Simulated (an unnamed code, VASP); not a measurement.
# Cross-check of Ca8C15 (V_C) between VASP and the unnamed code, part 2 of 2

Aim: how closely do two programs agree when they are given the same cell, functional and k mesh? The cell is taken from a series of runs on this material, whose earlier steps may have relaxed, scaled, displaced or heated it; both programs get it as it stands.

VASP 6.6.1 and the unnamed code.

So far: The starting structure; the unnamed code: single point, PBE0 form with 24.4 % exact exchange.

In doubt: a hybrid run on one k-point (step 2), which bears on gaps, levels and energies.

## Step 3: VASP: single point, PBE0 form with 24.4 % exact exchange

Level of this step: PBE0 form with an exact-exchange share of 0.244; plane waves and PAW (Ca_sv, C) (VASP).

The same cell, functional, mesh and smearing now go to VASP, with its own data sets.

Lines of VASP's logs that name or quote its potential files are left out.

The run reads the wave functions of an earlier VASP run, which isn't shown here.

Contents of INCAR:

```
SYSTEM = Ca8C15
PREC = Accurate
ENCUT = 520
EDIFF = 1E-06
NELM = 100
ISMEAR = -1
SIGMA = 0.01
LREAL = Auto
ALGO = Normal
LHFCALC = .TRUE.
AEXX = 0.244
GGA = PE
LASPH = .TRUE.
NBANDS = 93
PRECFOCK = Fast
LORBIT = 11
LWAVE = .FALSE.
LCHARG = .FALSE.
ISIF = 2
```

Contents of POSCAR:

```
Ca8C15
1.0
   -2.0969010015      4.0841291330      6.9825603559
    4.4227459330      0.0000000000      7.0534447563
    6.5196469345      4.0841291330      0.0708844004
Ca C
8 15
Direct
    0.2736225055      0.4579390070      0.0283559698
    0.3161323689      0.4124298420      0.5742837362
    0.8050425984      0.9543713661      0.0330512724
    0.8238725930      0.9401157963      0.5251369029
    0.2226301555      0.0269088230      0.4603638534
    0.1986707693      0.0571300244      0.9441848160
    0.6924409164      0.5538953579      0.4472196464
    0.7338525932      0.5243322322      0.9484596945
    0.0855680808      0.4588702549      0.3095042888
    0.0584090690      0.5054782582      0.7694009827
    0.5850179922      0.9762087033      0.2909843665
    0.5907224632      0.9822021796      0.7668546608
    0.1035214338      0.9083357972      0.2559244465
    0.0526089898      0.8949180656      0.8023908670
    0.5389972978      0.3889671165      0.8281097487
    0.2921350184      0.7243069565      0.2936877880
    0.4801672262      0.5878419170      0.6953534481
    0.9259444555      0.1098595327      0.2024945975
    0.9457501925      0.1066141187      0.6691899145
    0.4298386850      0.0317682161      0.1900484418
    0.4466187174      0.9796898657      0.7328173224
    0.9327776242      0.5209829742      0.1979444289
    0.9324613520      0.5033160929      0.6899622164
```

Contents of KPOINTS:

```
Automatic mesh
0
Gamma
1 1 1
0 0 0
```

Potentials, in the order of the species: Ca_sv and C (PBE family, release 64).

Launch:

```console
$ export OMP_NUM_THREADS=3
$ mpirun -np 1 vasp_gam
```

Numbers of over 12 decimals in the logs are rounded to 6 here.

Log:

```text
[banner, memory and clock lines left out]
running    1 mpi-ranks, on    1 nodes
 distrk:  each k-point on    1 cores,    1 groups
 distr:  one band on    1 cores,    1 groups
 Offloading initialized ...    1 GPUs detected
 POSCAR found type information on POSCAR CaC
 POSCAR found :  2 types and      23 ions
 LDA part: xc-table for (Slater+PW92), standard interpolation
 found WAVECAR, reading the header
 POSCAR, INCAR and KPOINTS ok, starting setup
 FFT: planning ... GRIDC
 FFT: planning ... GRID_SOFT
 FFT: planning ... GRID
 reading WAVECAR
 the WAVECAR file was read successfully
 initial charge from wavefunction
 entering main loop
       N       E                     dE             d eps       ncg     rms          rms(c)
DAV:   1    -0.181553526975E+03   -0.18155E+03   -0.34707E+00   212   0.587E+00    0.169E+00
DAV:   2    -0.181603227726E+03   -0.49701E-01   -0.18710E-01   252   0.127E+00    0.110E+00
DAV:   3    -0.181596181617E+03    0.70461E-02   -0.16142E-02   260   0.488E-01    0.613E-01
DAV:   4    -0.181592975889E+03    0.32057E-02   -0.45834E-03   252   0.270E-01    0.344E-01
DAV:   5    -0.181592063734E+03    0.91216E-03   -0.13546E-03   268   0.128E-01    0.195E-01
DAV:   6    -0.181591758662E+03    0.30507E-03   -0.43414E-04   260   0.642E-02    0.108E-01
DAV:   7    -0.181591672879E+03    0.85783E-04   -0.13788E-04   260   0.319E-02    0.615E-02
DAV:   8    -0.181591648067E+03    0.24812E-04   -0.29167E-05   239   0.151E-02    0.353E-02
DAV:   9    -0.181591641350E+03    0.67165E-05   -0.87575E-06   204   0.900E-03    0.207E-02
DAV:  10    -0.181591640882E+03    0.46786E-06   -0.33580E-06   175   0.633E-03
   1 F= -.18159164E+03 E0= -.18159164E+03  d E =-.920478E-14
```

Hardware: 1 × NVIDIA H100 80GB HBM3 (shared with other runs) with 1 MPI rank × 3 threads of AMD EPYC 7R13 (Zen 3), shared host.

From OUTCAR (step 3):

```text
ion  position               nearest neighbor table
   1  0.274  0.458  0.028-  10 2.49  14 2.55  15 2.57  20 2.58   9 2.60
   2  0.316  0.412  0.574-  16 2.40  10 2.51  12 2.52   9 2.62
   3  0.805  0.954  0.033-  15 2.54
   4  0.824  0.940  0.525-  10 2.55  11 2.55  12 2.61  18 2.61
   5  0.223  0.027  0.460-  17 2.57  21 2.62
   6  0.199  0.057  0.944-  13 2.47  21 2.53  16 2.54
   7  0.692  0.554  0.447-  23 2.53  17 2.53  19 2.60
   8  0.734  0.524  0.948-  18 2.47  23 2.52  22 2.59  17 2.60
   9  0.086  0.459  0.310-  22 1.26   1 2.60   2 2.62
  10  0.058  0.505  0.769-  23 1.26   1 2.49   2 2.51   4 2.55
  11  0.585  0.976  0.291-  20 1.26   4 2.55
  12  0.591  0.982  0.767-  21 1.26   2 2.52   4 2.61
  13  0.104  0.908  0.256-  18 1.33  16 1.34   6 2.47
  14  0.053  0.895  0.802-  19 1.26   1 2.55
  15  0.539  0.389  0.828-  17 1.26   3 2.54   1 2.57
  16  0.292  0.724  0.294-  13 1.34   2 2.40   6 2.54
  17  0.480  0.588  0.695-  15 1.26   7 2.53   5 2.57   8 2.60
  18  0.926  0.110  0.202-  13 1.33   8 2.47   4 2.61
  19  0.946  0.107  0.669-  14 1.26   7 2.60
  20  0.430  0.032  0.190-  11 1.26   1 2.58
  21  0.447  0.980  0.733-  12 1.26   6 2.53   5 2.62
  22  0.933  0.521  0.198-   9 1.26   8 2.59
  23  0.932  0.503  0.690-  10 1.26   8 2.52   7 2.53

  LATTYP: Found a base centered monoclinic cell.
 ALAT       =    13.0400645319
 B/A-ratio  =     0.6263970739
 C/A-ratio  =     0.6384453629
 COS(beta)  =    -0.5404166761

 Subroutine GETGRP returns: Found  1 space group operations
 (whereof  1 operations were pure point group operations)

The static configuration has the point symmetry C_1 .

 Found      1 irreducible k-points:

   k-points           NKPTS =      1   k-points in BZ     NKDIM =      1   number of bands    NBANDS=     93

   dimension x,y,z NGX =    64 NGY =   64 NGZ =   60
   dimension x,y,z NGXF=   128 NGYF=  128 NGZF=  120

   ENCUT  =  520.0 eV  38.22 Ry    6.18 a.u.  15.54 15.48 14.30*2*pi/ulx,y,z

   NELECT =     140.0000    total number of electrons

 k-points in reciprocal lattice and weights: Automatic mesh
   0.00000000  0.00000000  0.00000000       1.000

  exchange ACFDT corr.  =         0.00000000  see jH, gK, PRB 81, 115126

 average (electrostatic) potential at core
       1 -41.1204       2 -40.7358       3 -40.8995       4 -41.2272       5 -40.8650
       6 -40.8435       7 -40.9663       8 -40.8734       9 -46.7016      10 -47.0205
      11 -46.7446      12 -46.8342      13 -47.7243      14 -46.7653      15 -46.5526
      16 -46.8220      17 -46.6887      18 -46.4175      19 -46.8271      20 -46.7792
      21 -46.8124      22 -46.6860      23 -47.1490

 E-fermi :   1.8331

 k-point     1 :       0.0000    0.0000    0.0000
  band No.  band energies     occupation
    ...
     66      -0.6819      2.00000
     67      -0.5399      2.00000
     68      -0.4427      2.00000
     69       1.4402      2.00000
     70       1.5141      2.00000
     71       4.5026      0.00000
     72       4.9386      0.00000
     73       5.0592      0.00000
     74       5.5784      0.00000
     75       5.7456      0.00000
    ...

  Total        3.9371910     -1.2267722     -4.3932207      0.2145115     -3.7562483     -0.3484007
  in kB       16.9088138     -5.2685436    -18.8672968      0.9212496    -16.1317303     -1.4962550
  external PRESSURE =      -2.4090089 kB  Pullay stress =       0.0000000 kB

  energy-cutoff  :      520.00
  volume of cell :      373.06
      direct lattice vectors                 reciprocal lattice vectors
    -2.096901002  4.084129133  6.982560356    -0.077217692  0.122425120  0.048418077
     4.422745933  0.000000000  7.053444756     0.075665676 -0.122425120  0.094329787
     6.519646934  4.084129133  0.070884400     0.077217692  0.122425120 -0.048418077

 POSITION                                       TOTAL-FORCE (eV/Angst)
 -----------------------------------------------------------------------------------
      1.63646      1.23332      5.14264         0.071211      0.074724      0.103512
      4.90530      3.63657      5.15717        -0.029418     -0.073262      0.051000
      2.74833      3.42288     12.35521         0.030840      0.032378      0.039040
      5.85402      5.50953     12.42102        -0.014429     -0.096955      0.047704
      2.65359      2.78944      1.77696        -0.036935     -0.014783     -0.036355
      5.99183      4.66757      1.85712         0.015189      0.037688     -0.014713
      3.91347      4.65452      8.77358        -0.057428     -0.063532     -0.064633
      6.96379      6.87078      8.88975         0.082003      0.057044     -0.063212
      3.86790      1.61353      3.85604        -0.033927     -0.626104     -0.388204
      7.12935      3.38088      4.02775        -0.153789     -0.576455     -0.699324
      4.98791      3.57771     10.99118         0.056925     -0.654530     -0.428640
      8.10497      5.54452     11.10702         0.014644     -0.465982     -0.728808
      5.46880      1.46802      7.14788        -0.047890      0.034872      0.053892
      9.07898      3.49193      6.73648         0.143300     -0.598171      0.471450
      5.98906      5.58344      6.56584         0.051238     -0.479814      0.633041
      4.50559      2.39258      7.16953         0.219056     -0.322033     -0.065011
      6.12647      4.80098      7.54840         0.005499      0.504010     -0.655398
     -0.13554      4.60869      7.25470        -0.283037      0.303624     -0.071028
      2.85126      6.59562      7.40319        -0.144704      0.582352     -0.457183
      0.47822      2.53170      3.23892        -0.029984      0.638593      0.476325
      8.17411      4.81697     10.08068        -0.046341      0.495084      0.717696
      1.63876      4.61801     10.20193         0.055641      0.629736      0.374428
      4.76907      6.62619     10.10999         0.132336      0.581514      0.704420
 -----------------------------------------------------------------------------------
    total drift:                               -0.014376      0.011210     -0.002852

  FREE ENERGIE OF THE ION-ELECTRON SYSTEM (eV)
  ---------------------------------------------------
  free  energy   TOTEN  =      -181.5916408823 eV

  energy  without entropy=     -181.5916408823  energy(sigma->0) =     -181.59164088

 total charge
# of ion       s       p       d       tot
------------------------------------------
    1        2.031   5.867   0.210   8.108
    2        2.039   5.872   0.245   8.156
    3        2.024   5.862   0.206   8.093
    4        2.031   5.866   0.214   8.110
    5        2.022   5.864   0.208   8.094
    6        2.027   5.871   0.239   8.137
    7        2.026   5.865   0.205   8.096
    8        2.030   5.867   0.225   8.122
    9        0.943   1.583   0.000   2.526
   10        0.943   1.623   0.000   2.566
   11        0.943   1.587   0.000   2.531
   12        0.946   1.590   0.000   2.536
   13        0.919   1.733   0.000   2.652
   14        0.941   1.594   0.000   2.535
   15        0.943   1.591   0.000   2.533
   16        0.893   1.524   0.000   2.417
   17        0.949   1.576   0.000   2.525
   18        0.887   1.556   0.000   2.443
   19        0.941   1.582   0.000   2.523
   20        0.944   1.585   0.000   2.529
   21        0.946   1.592   0.000   2.538
   22        0.939   1.589   0.000   2.528
   23        0.951   1.585   0.000   2.536
--------------------------------------------------
tot         30.259  70.824   1.752 102.834
```

The run ends at a pressure of -0.24 GPa, with forces up to 0.92 eV/Å.

## Step 4: Differences

Known differences besides the potentials themselves: exact exchange at q = 0 is treated differently, which shows on coarse meshes; VASP keeps PBE cores, the unnamed code makes them for the functional; the cutoff is 420 eV in the unnamed code and 520 eV in VASP (PREC = Accurate, projectors in real space); VASP takes a coarser grid for exact exchange (PRECFOCK = Fast). Total energies have different zeros and are not compared.

The two programs side by side:

| quantity | unnamed code | VASP | difference |
| --- | --- | --- | --- |
| gap on the k mesh (eV) | 2.814 | 2.989 | -0.174 |

Forces on 7 of the 23 atoms, those with the largest forces and the largest differences (eV/Å; atoms numbered as in POSCAR):

| atom | unnamed code x, y, z | VASP x, y, z |
| --- | --- | --- |
| C10 | -0.207, -0.743, -0.866 | -0.154, -0.576, -0.699 |
| C12 | 0.021, -0.612, -0.925 | 0.015, -0.466, -0.729 |
| C15 | 0.071, -0.627, 0.802 | 0.051, -0.480, 0.633 |
| C17 | -0.014, 0.660, -0.821 | 0.005, 0.504, -0.655 |
| C20 | -0.017, 0.830, 0.612 | -0.030, 0.639, 0.476 |
| C21 | -0.052, 0.636, 0.919 | -0.046, 0.495, 0.718 |
| C23 | 0.192, 0.749, 0.878 | 0.132, 0.582, 0.704 |

The forces differ by 101 meV/Å r.m.s., which is 28.8 % of the r.m.s. force of 0.350 eV/Å (both taken over all components). A gap on the mesh is an upper bound, since the band edges may lie between its points.

## Step 5: What came out

| Quantity | Value |
| --- | --- |
| r.m.s. force difference (single point, PBE0 form with 24.4 % exact exchange) | 29 % of the r.m.s. force |
| difference in gap on the k mesh (single point, PBE0 form with 24.4 % exact exchange) | -0.17 eV |

**Reading.** The r.m.s. force difference is 29 % of the r.m.s. force (single point, PBE0 form with 24.4 % exact exchange), beyond the 3 % picked in this series as the mark of a large difference. By the marks of this series, far apart in the single point, PBE0 form with 24.4 % exact exchange pair: the r.m.s. force difference, 29 % of the r.m.s. force and the difference in gap on the k mesh, -0.17 eV. What causes the difference of the single point, PBE0 form with 24.4 % exact exchange pair stays open here. Such differences can come from data sets, numerical settings and the points named under the comparisons, not from the functional's error against experiment.

[Lines on the potential files, build, host, timing and source positions are cut from VASP's logs without a mark.]

[Logs are printed without paths, hosts, clocks, repeated set-up lines and the standing remarks that a program may print on its own settings, such as how far it seeks lower states.]

[Hosts, paths, dates, database ids (printed as entryN), source tags and the programs' standing remarks are cut or masked in the printed files.]

[VASP runs that did not converge can be left out without a line of their own.]
